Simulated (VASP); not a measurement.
# HfVF6 (Fm-3m) in VASP: single point with r2SCAN+U

Aim: the single point of HfVF6 with r2SCAN+U.

All numbers are computed with VASP 6.6.1; they aren't measurements. Logs are shortened: lines on timing, memory, paths and dates and some standing lists are left out, and cuts for length are marked.

### 1 The cell of the first run

The structure is cubic, space group Fm-3m (No. 225). Conventional cell: a = 8.105 Å, b = 8.105 Å, c = 8.105 Å, α = 90.00°, β = 90.00°, γ = 90.00°. F (site symmetry 4mm) has 1 Hf at 1.98 Å and 1 V at 2.07 Å within 2.6 Å. Within 2.7 Å of V (site symmetry m-3m) lie 6 F at 2.07 Å. Hf (site symmetry m-3m) has 6 F at 1.98 Å within 2.6 Å.

### 2 Single point, r2SCAN+U, collinear spin, ferromagnetic start

POSCAR reads:

```
HfVF6
1.0
    0.0000000000      4.0524921900      4.0524921900
    4.0524921900      0.0000000000      4.0524921900
    4.0524921900      4.0524921900      0.0000000000
F V Hf
6 1 1
Direct
    0.2449100000      0.2449100000      0.7550900000
    0.7550900000      0.7550900000      0.2449100000
    0.7550900000      0.2449100000      0.2449100000
    0.2449100000      0.7550900000      0.7550900000
    0.2449100000      0.7550900000      0.2449100000
    0.7550900000      0.2449100000      0.7550900000
    0.5000000000      0.5000000000      0.5000000000
    0.0000000000      0.0000000000      0.0000000000
```

INCAR.step1 reads:

```
SYSTEM = HfVF6
  ALGO = Normal
  EDIFF = 1E-4
  ENCUT = 520
  GGA = PE
  ISMEAR = 0
  ISPIN = 2
  LASPH = .True.
  LCHARG = .False.
  LDAU = .True.
  LDAUJ = 0 0 0
  LDAUL = -1 2 -1
  LDAUTYPE = 2
  LDAUU = 0 6.67 0
  LMAXMIX = 4
  LREAL = .False.
  LWAVE = .True.
  MAGMOM = 0 0 0 0 0 0 2.54 0
  NBANDS = 46
  NELM = 150
  PREC = Accurate
  SIGMA = 0.2609
```

INCAR.step2 reads:

```
SYSTEM = HfVF6
  ALGO = Normal
  EDIFF = 1E-6
  ENCUT = 520
  ISIF = 2
  ISMEAR = 0
  ISPIN = 2
  ISTART = 1
  LASPH = .True.
  LCHARG = .False.
  LDAU = .True.
  LDAUJ = 0 0 0
  LDAUL = -1 2 -1
  LDAUPRINT = 1
  LDAUTYPE = 2
  LDAUU = 0 6.67 0
  LMAXMIX = 4
  LMIXTAU = .True.
  LORBIT = 11
  LREAL = .False.
  LWAVE = .False.
  MAGMOM = 0 0 0 0 0 0 2.54 0
  METAGGA = R2SCAN
  NBANDS = 46
  NELM = 150
  PREC = Accurate
  SIGMA = 0.2609
```

KPOINTS reads:

```
k-points
0
Gamma
  4 4 4
  0 0 0
```

Potentials or basis: VASP PAW PBE potentials, release 64 (F, V_sv, Hf_pv).

Command:

```sh
cat potpaw_PBE.64/F/POTCAR potpaw_PBE.64/V_sv/POTCAR potpaw_PBE.64/Hf_pv/POTCAR > POTCAR
cp INCAR.step1 INCAR
mpirun -np 1 vasp_std > vasp.out
cp INCAR.step2 INCAR
mpirun -np 1 vasp_std > vasp.out
```

OUTCAR:

```text
SYSTEM = HfVF6
   EDIFF = 1E-6
   ENCUT = 520
   ISIF = 2
   ISMEAR = 0
   ISPIN = 2
   ISTART = 1
   LASPH = .True.
   LORBIT = 11
   LREAL = .False.
   METAGGA = R2SCAN
   NELM = 150
   PREC = Accurate

 ion  position               nearest neighbor table
   1  0.245  0.245  0.755-   8 1.98   7 2.07
   2  0.755  0.755  0.245-   8 1.98   7 2.07
   3  0.755  0.245  0.245-   8 1.98   7 2.07
   4  0.245  0.755  0.755-   8 1.98   7 2.07
   5  0.245  0.755  0.245-   8 1.98   7 2.07
   6  0.755  0.245  0.755-   8 1.98   7 2.07
   7  0.500  0.500  0.500-   1 2.07   2 2.07   3 2.07   4 2.07   5 2.07   6 2.07
   8  0.000  0.000  0.000-   1 1.98   2 1.98   3 1.98   4 1.98   5 1.98   6 1.98

  LATTYP: Found a face centered cubic cell.
 ALAT       =     8.1049843800

  Lattice vectors:

 A1 = (   0.0000000000,   4.0524921900,   4.0524921900)
 A2 = (   4.0524921900,   0.0000000000,   4.0524921900)
 A3 = (   4.0524921900,   4.0524921900,   0.0000000000)

Analysis of symmetry for initial positions (statically):
=====================================================================
 Subroutine PRICEL returns:
 Original cell was already a primitive cell.

 Routine SETGRP: Setting up the symmetry group for a
 face centered cubic supercell.

 Subroutine GETGRP returns: Found 48 space group operations
 (whereof 48 operations were pure point group operations)
 out of a pool of 48 trial point group operations.

The static configuration has the point symmetry O_h .

Analysis of symmetry for dynamics (positions and initial velocities):
=====================================================================
 Subroutine PRICEL returns:
 Original cell was already a primitive cell.

 Routine SETGRP: Setting up the symmetry group for a
 face centered cubic supercell.

 Subroutine GETGRP returns: Found 48 space group operations
 (whereof 48 operations were pure point group operations)
 out of a pool of 48 trial point group operations.

The dynamic configuration has the point symmetry O_h .

Analysis of structural, dynamic, and magnetic symmetry:
=====================================================================
 Subroutine PRICEL returns:
 Original cell was already a primitive cell.

 Routine SETGRP: Setting up the symmetry group for a
 face centered cubic supercell.

 Subroutine GETGRP returns: Found 48 space group operations
 (whereof 48 operations were pure point group operations)
 out of a pool of 48 trial point group operations.

The overall configuration has the point symmetry O_h .

 Subroutine INISYM returns: Found 48 space group operations
 (whereof 48 operations are pure point group operations),
 and found     1 'primitive' translations

----------------------------------------------------------------------------------------

                                     Primitive cell

  volume of cell :     133.1057

  direct lattice vectors                    reciprocal lattice vectors
     0.000000000  4.052492190  4.052492190    -0.123380867  0.123380867  0.123380867
     4.052492190  0.000000000  4.052492190     0.123380867 -0.123380867  0.123380867
     4.052492190  4.052492190  0.000000000     0.123380867  0.123380867 -0.123380867

  length of vectors
     5.731089417  5.731089417  5.731089417     0.213701930  0.213701930  0.213701930

  position of ions in fractional coordinates (direct lattice)
     0.244910000  0.244910000  0.755090000
     0.755090000  0.755090000  0.244910000
[... 96 lines left out ...]
   LORBIT       =     11    0 simple, 1 ext, 2 COOP (PROOUT), +10 PAW based schemes
 LDA+U is selected, type is set to LDAUTYPE =  2
   angular momentum for each species LDAUL =    -1    2   -1
   U (eV)           for each species LDAUU =   0.0  6.7  0.0
   J (eV)           for each species LDAUJ =   0.0  0.0  0.0
   METAGGA = R2SCAN    functional components
   LHFCALC =     F    Hartree Fock is set to
   AEXX    =    0.0000 exact exchange contribution
   IVDW    =     0    specifies the selected vdW correction
   LEPSILON=     F    determine dielectric tensor
   LRPA    =     F    only Hartree local field effects (RPA)
 spin polarized calculation
 Gauss-broadening in eV      SIGMA  =   0.26
  energy-cutoff  :      520.00
  volume of cell :      133.11
 maximum number of plane-waves:      3647
 NGX is ok and might be reduce to    48
   NGX = 21   NGY = 21   NGZ = 21

atom =   7  type =  2  l = 2

 onsite density matrix

spin component  1

  0.9393  0.0000  0.0000  0.0000 -0.0000
  0.0000  0.9393  0.0000 -0.0000 -0.0000
  0.0000  0.0000  0.0643  0.0000  0.0000
  0.0000 -0.0000  0.0000  0.9393  0.0000
 -0.0000 -0.0000  0.0000  0.0000  0.0643

spin component  2

  0.0109  0.0000  0.0000  0.0000  0.0000
  0.0000  0.0109  0.0000  0.0000  0.0000
  0.0000  0.0000  0.0572 -0.0000 -0.0000
  0.0000  0.0000 -0.0000  0.0109 -0.0000
  0.0000  0.0000 -0.0000 -0.0000  0.0572

 occupancies and eigenvectors

  o =  0.0109  v =  0.0000  0.0000  0.0000  0.0000  0.0000  1.0000  0.0000  0.0000  0.0000  0.0000      0.0000  0.0000  0.0000  0.0000  0.0000  0.0000  0.0000  0.0000  0.0000  0.0000
  o =  0.0109  v =  0.0000  0.0000  0.0000  0.0000  0.0000  0.0000  0.0217  0.0000  0.9998 -0.0000      0.0000  0.0000  0.0000  0.0000  0.0000  0.0000  0.0000  0.0000  0.0000  0.0000
  o =  0.0109  v =  0.0000  0.0000  0.0000  0.0000  0.0000  0.0000  0.9998  0.0000 -0.0217  0.0000      0.0000  0.0000  0.0000  0.0000  0.0000  0.0000  0.0000  0.0000  0.0000  0.0000
  o =  0.0572  v =  0.0000  0.0000  0.0000  0.0000  0.0000  0.0000 -0.0000  1.0000 -0.0000  0.0071      0.0000  0.0000  0.0000  0.0000  0.0000  0.0000  0.0000  0.0000  0.0000  0.0000
  o =  0.0572  v =  0.0000  0.0000  0.0000  0.0000  0.0000  0.0000 -0.0000 -0.0071  0.0000  1.0000      0.0000  0.0000  0.0000  0.0000  0.0000  0.0000  0.0000  0.0000  0.0000  0.0000
  o =  0.0643  v =  0.0000 -0.0000  1.0000  0.0000 -0.0033  0.0000  0.0000  0.0000  0.0000  0.0000      0.0000  0.0000  0.0000  0.0000  0.0000  0.0000  0.0000  0.0000  0.0000  0.0000
  o =  0.0643  v =  0.0000 -0.0000  0.0033 -0.0000  1.0000  0.0000  0.0000  0.0000  0.0000  0.0000      0.0000  0.0000  0.0000  0.0000  0.0000  0.0000  0.0000  0.0000  0.0000  0.0000
  o =  0.9393  v =  0.0000  0.0855  0.0000 -0.9963  0.0000  0.0000  0.0000  0.0000  0.0000  0.0000      0.0000  0.0000  0.0000  0.0000  0.0000  0.0000  0.0000  0.0000  0.0000  0.0000
  o =  0.9393  v =  0.0000  0.9963  0.0000  0.0855  0.0000  0.0000  0.0000  0.0000  0.0000  0.0000      0.0000  0.0000  0.0000  0.0000  0.0000  0.0000  0.0000  0.0000  0.0000  0.0000
  o =  0.9393  v =  1.0000  0.0000  0.0000  0.0000  0.0000  0.0000  0.0000  0.0000  0.0000  0.0000      0.0000  0.0000  0.0000  0.0000  0.0000  0.0000  0.0000  0.0000  0.0000  0.0000

 number of electron      65.0000032 magnetization       3.0000002

 Free energy of the ion-electron system (eV)
  ---------------------------------------------------
  ext. energy  EPLUGINS =         0.00000000
  ---------------------------------------------------
  free energy    TOTEN  =      -105.88195625 eV

  energy without entropy =     -105.88195625  energy(sigma->0) =     -105.88195625

 E-fermi :   0.4141     XC(G=0):  -8.6532

 val. band max:       -0.8316705523   @ k =   0.5000   0.5000   0.0000
 cond. band min:       4.2063303965   @ k =   0.0000   0.0000   0.0000
 fundamental gap:      5.0380009488
 Fermi energy:         0.4140535519

 spin component 1

 k-point     1 :       0.0000    0.0000    0.0000
  band No.  band energies     occupation
      1     -65.1536      1.00000
      2     -38.0838      1.00000
      3     -38.0834      1.00000
      4     -38.0834      1.00000
      5     -32.6277      1.00000
      6     -32.6277      1.00000
[... 365 lines left out ...]
     43       8.1676      0.00000
     44       9.9142      0.00000
 Fermi energy:         0.4140535519

 spin component 2

 k-point     1 :       0.0000    0.0000    0.0000
  band No.  band energies     occupation
      1     -61.9110      1.00000
      2     -34.7782      1.00000
      3     -34.7781      1.00000
      4     -34.7780      1.00000
      5     -32.6156      1.00000
      6     -32.6156      1.00000
[... 365 lines left out ...]
     43       8.8209      0.00000
     44      10.3219      0.00000
 [bands above 44 left out]

------------------------ aborting loop because EDIFF is reached ----------------------------------------

  FORCE on cell =-STRESS in cart. coord.  units (eV):
  Direction    XX          YY          ZZ          XY          YZ          ZX
  --------------------------------------------------------------------------------------
  -------------------------------------------------------------------------------------
  Total        2.5290360      2.5290360      2.5290360      0.0000000      0.0000000     -0.0000000
  in kB       30.4417096     30.4417096     30.4417096      0.0000000      0.0000000     -0.0000000
  external PRESSURE =      30.4417096 kB  Pullay stress =       0.0000000 kB

 VOLUME and BASIS-vectors are now :
 -----------------------------------------------------------------------------
  energy-cutoff  :      520.00
  volume of cell :      133.11
      direct lattice vectors                 reciprocal lattice vectors
     0.000000000  4.052492190  4.052492190    -0.123380867  0.123380867  0.123380867
     4.052492190  0.000000000  4.052492190     0.123380867 -0.123380867  0.123380867
     4.052492190  4.052492190  0.000000000     0.123380867  0.123380867 -0.123380867

 POSITION                                       TOTAL-FORCE (eV/Angst)
 -----------------------------------------------------------------------------------
      4.05249      4.05249      1.98499         0.000000      0.000000     -0.462478
      4.05249      4.05249      6.11999         0.000000      0.000000      0.462478
      1.98499      4.05249      4.05249        -0.462478      0.000000      0.000000
      6.11999      4.05249      4.05249         0.462478      0.000000      0.000000
      4.05249      1.98499      4.05249         0.000000     -0.462478      0.000000
      4.05249      6.11999      4.05249         0.000000      0.462478      0.000000
      4.05249      4.05249      4.05249         0.000000      0.000000      0.000000
      0.00000      0.00000      0.00000         0.000000      0.000000      0.000000
 -----------------------------------------------------------------------------------
    total drift:                                0.000000      0.000000      0.000000

  FREE ENERGIE OF THE ION-ELECTRON SYSTEM (eV)
  ---------------------------------------------------
  free  energy   TOTEN  =      -105.8819562486 eV

  energy  without entropy=     -105.8819562486  energy(sigma->0) =     -105.88195625

 total charge

# of ion       s       p       d       tot
------------------------------------------
    1        1.740   4.432   0.000   6.172
    2        1.740   4.432   0.000   6.172
    3        1.740   4.432   0.000   6.172
    4        1.740   4.432   0.000   6.172
    5        1.740   4.432   0.000   6.172
    6        1.740   4.432   0.000   6.172
    7        2.111   6.102   3.073  11.286
    8        0.318   6.706   1.413   8.437
--------------------------------------------------
tot         12.870  39.400   4.486  56.756

 magnetization (x)

# of ion       s       p       d       tot
------------------------------------------
    1       -0.000   0.003   0.000   0.002
    2       -0.000   0.003   0.000   0.002
    3       -0.000   0.003   0.000   0.002
    4       -0.000   0.003   0.000   0.002
    5       -0.000   0.003   0.000   0.002
    6       -0.000   0.003   0.000   0.002
    7        0.013   0.012   2.788   2.813
    8       -0.001  -0.002   0.012   0.010
--------------------------------------------------
tot          0.011   0.025   2.801   2.837
```

It took 14 min on 1 thread of AMD EPYC 7R43 (Zen 3), shared host; peak memory 0.45 GiB.

What came out:

- Free energy: -105.8820 eV
- Pressure: 3.0 GPa
- Largest force: 0.462 eV/Å
- Band gap on the k mesh: 5.04 eV (least direct gap 5.35 eV)
- Net moment: 3.00 μB per cell
- Site moments: F +0.00; V +2.81; Hf +0.01 μB
- Valence electrons inside the program's atomic spheres: F 6.17; V 11.29; Hf 8.44

Forces in eV/Å, atoms in the order of the input:
```
F    0.000  0.000 -0.462
F    0.000  0.000  0.462
F   -0.462  0.000  0.000
F    0.462  0.000  0.000
F    0.000 -0.462  0.000
F    0.000  0.462  0.000
V    0.000  0.000  0.000
Hf   0.000  0.000  0.000
```

Levels at points of the mesh, in eV from the valence-band top:
Spin up:
```
           k point  band 32  band 33  band 34  band 35  band 36  band 37
(0.00, 0.00, 0.00)    -0.32    -0.32    -0.32     5.04     5.64     5.64
(0.50, 0.00, 0.00)    -0.11    -0.08    -0.08     5.51     5.60     5.60
(0.50, 0.50, 0.00)    -0.31     0.00     0.00     5.63     5.68     5.68
```
Spin down:
```csv
k point,band 29,band 30,band 31,band 32,band 33,band 34
"(0.00, 0.00, 0.00)",-3.22,-3.22,-3.22,5.24,5.38,5.38
"(0.50, 0.00, 0.00)",-3.56,-3.56,-3.45,5.55,5.63,5.63
"(0.50, 0.50, 0.00)",-3.78,-3.78,-3.22,5.41,5.70,5.70
```

Eigenvalues of the final occupation matrices:
```
    site  spin  trace               eigenvalues
site 7 d     1   2.95  0.06 0.06 0.94 0.94 0.94
site 7 d     2   0.15  0.01 0.01 0.01 0.06 0.06
```

Caveat: the cell stands under pressure; the PAW data sets were made with another functional, which shifts forces and pressure a little; spin-orbit coupling is left out, which moves the levels of the heavy elements. The state reached can hang on the start; a lower one may exist.
